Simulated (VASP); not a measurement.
# SiC, GW0, energies updated in G on PBE: which settings are enough?

SiC, F-43m (no. 216), 2 atoms in the cell. PBE, GW; PAW potentials Si_GW, C_GW (PBE set). VASP 6.6.1.

Wanted: quasiparticle gap at the zone centre within 0.1 eV; correction of the gap between the band edges on the mesh within 0.1 eV.

GW scheme: evGW0; Orbital cutoff (eV): 500; Frequency points: 48.

Correction of the gap between the band edges on the mesh: the quasiparticle gap less the starting one, each between the band edges on the mesh, wherever they lie.

POSCAR:
```
SiC
1.0
    0.0000000000      2.1790000000      2.1790000000
    2.1790000000      0.0000000000      2.1790000000
    2.1790000000      2.1790000000      0.0000000000
Si C
1 1
Direct
    0.0000000000      0.0000000000      0.0000000000
    0.7500000000      0.7500000000      0.7500000000
```

The series start from Iterations: 4; Levels updated: filled + 8; Response cutoff (eV): 130; Band count (at most all that the basis holds): filled + 1.0 x plane waves under ENCUTGW; k mesh: 2 2 2. Each series keeps the choices made before it, and each single choice may use up half of a tolerance. Times cover all steps of a run.

## Iterations

| Iterations | Quasiparticle gap at the zone centre (eV) | Correction of the gap between the band edges on the mesh (eV) | Time (s) |
|---|---|---|---|
| 1 | 7.05 | 0.47 | 7.6 |
| 2 | 7.18 | 0.54 | 8.0 |
| 3 | 7.20 | 0.56 | 8.9 |
| 4 | 7.21 | 0.56 | 10 |
| 6 (reference) | 7.21 | 0.56 | 10 |

Chosen: 2, the loosest value from which every tighter one stays within half of the tolerance.

## Levels updated

| Levels updated | Quasiparticle gap at the zone centre (eV) | Correction of the gap between the band edges on the mesh (eV) | Time (s) |
|---|---|---|---|
| filled + 2 | 7.18 | 0.55 | 7.7 |
| filled + 4 | 7.18 | 0.55 | 7.9 |
| filled + 8 | 7.18 | 0.54 | 8.0 |
| filled + 16 | 7.22 | 0.55 | 8.6 |
| filled + 32 (reference) | 7.22 | 0.54 | 9.7 |

Chosen: filled + 2.

## Response cutoff (eV)

| Response cutoff (eV) | Quasiparticle gap at the zone centre (eV) | Correction of the gap between the band edges on the mesh (eV) | Time (s) |
|---|---|---|---|
| 100 | 7.13 | 0.43 | 7.3 |
| 130 | 7.18 | 0.55 | 7.7 |
| 160 | 7.22 | 0.64 | 8.5 |
| 200 | 7.26 | 0.71 | 9.7 |
| 250 (reference) | 7.25 | 0.76 | 13 |

Chosen: 250; the next looser run is off by more than half of the tolerance, so convergence isn't shown beyond this value.

## Band count (at most all that the basis holds)

| Band count (at most all that the basis holds) | Quasiparticle gap at the zone centre (eV) | Correction of the gap between the band edges on the mesh (eV) | Time (s) |
|---|---|---|---|
| filled + 0.15 x plane waves under ENCUTGW | 7.21 | 0.49 | 9.6 |
| filled + 0.3 x plane waves under ENCUTGW | 7.22 | 0.62 | 10 |
| filled + 0.6 x plane waves under ENCUTGW | 7.27 | 0.72 | 11 |
| filled + 1.0 x plane waves under ENCUTGW | 7.25 | 0.76 | 13 |
| filled + 1.5 x plane waves under ENCUTGW | 7.23 | 0.78 | 12 |
| filled + 2.0 x plane waves under ENCUTGW (reference) | 7.30 | 0.79 | 14 |

Chosen: filled + 2.0 x plane waves under ENCUTGW; the one before it in the list is off by more than half of the tolerance.

## k mesh

| k mesh | Quasiparticle gap at the zone centre (eV) | Correction of the gap between the band edges on the mesh (eV) | Time (s) |
|---|---|---|---|
| 2 2 2 | 7.30 | 0.79 | 14 |
| 3 3 3 | 7.41 | 1.06 | 20 |
| 4 4 4 (reference) | 7.50 | 1.06 | 54 |

Chosen: 4 4 4; the next looser run is off by more than half of the tolerance, so convergence isn't shown beyond this value.

A joint check of all choices isn't shown.

## The input

INCAR.step1:
```
SYSTEM = SiC
ALGO = Normal ; EDIFF = 1E-8
ENCUT = 500 ; GGA = PE
ISMEAR = 0 ; LASPH = .TRUE.
LCHARG = .FALSE. ; LREAL = .FALSE.
LWAVE = .TRUE. ; NELM = 150
PREC = Accurate ; SIGMA = 0.05
```

INCAR.step2, as INCAR.step1 but for:
```
- ALGO = Normal
- NELM = 150
+ ALGO = Exact
+ ISTART = 1
+ LOPTICS = .TRUE.
+ NBANDS = 372
+ NELM = 1
```

INCAR.step3:
```
SYSTEM = SiC
ALGO = EVGW0 ; ENCUT = 500
ENCUTGW = 250 ; GGA = PE
ISMEAR = 0 ; ISTART = 1
LASPH = .TRUE. ; LCHARG = .FALSE.
LREAL = .FALSE. ; LWAVE = .FALSE.
NBANDS = 372 ; NBANDSGW = 6
NELMGW = 2 ; NOMEGA = 48
PREC = Accurate ; PRECFOCK = Fast
SIGMA = 0.05
```

KPOINTS:
```
Automatic mesh
0
Gamma
  4 4 4
  0 0 0
```

Commands (each step's output is kept before the next begins):
```
cat potpaw_PBE.64/Si_GW/POTCAR potpaw_PBE.64/C_GW/POTCAR > POTCAR
cp INCAR.step1 INCAR
mpirun -np 4 vasp_std > vasp.out
cp INCAR.step2 INCAR
mpirun -np 4 vasp_std > vasp.out
cp INCAR.step3 INCAR
mpirun -np 4 vasp_std > vasp.out
```

Limits: the gap still moves by 0.14 eV in the last iteration.

The chosen input took VASP 6.6.1 54 s on 4 cores (Intel Xeon Platinum 8488C (Sapphire Rapids)), a shared host.

## An input that fails: LOPTICS left out

It runs to its end, but against the unchanged starting input it is off by 6.72 eV in the quasiparticle gap at the zone centre, 6.78 eV in the correction of the gap between the band edges on the mesh.

Changes against the starting input:
```
(step 2)
- LOPTICS = True
```
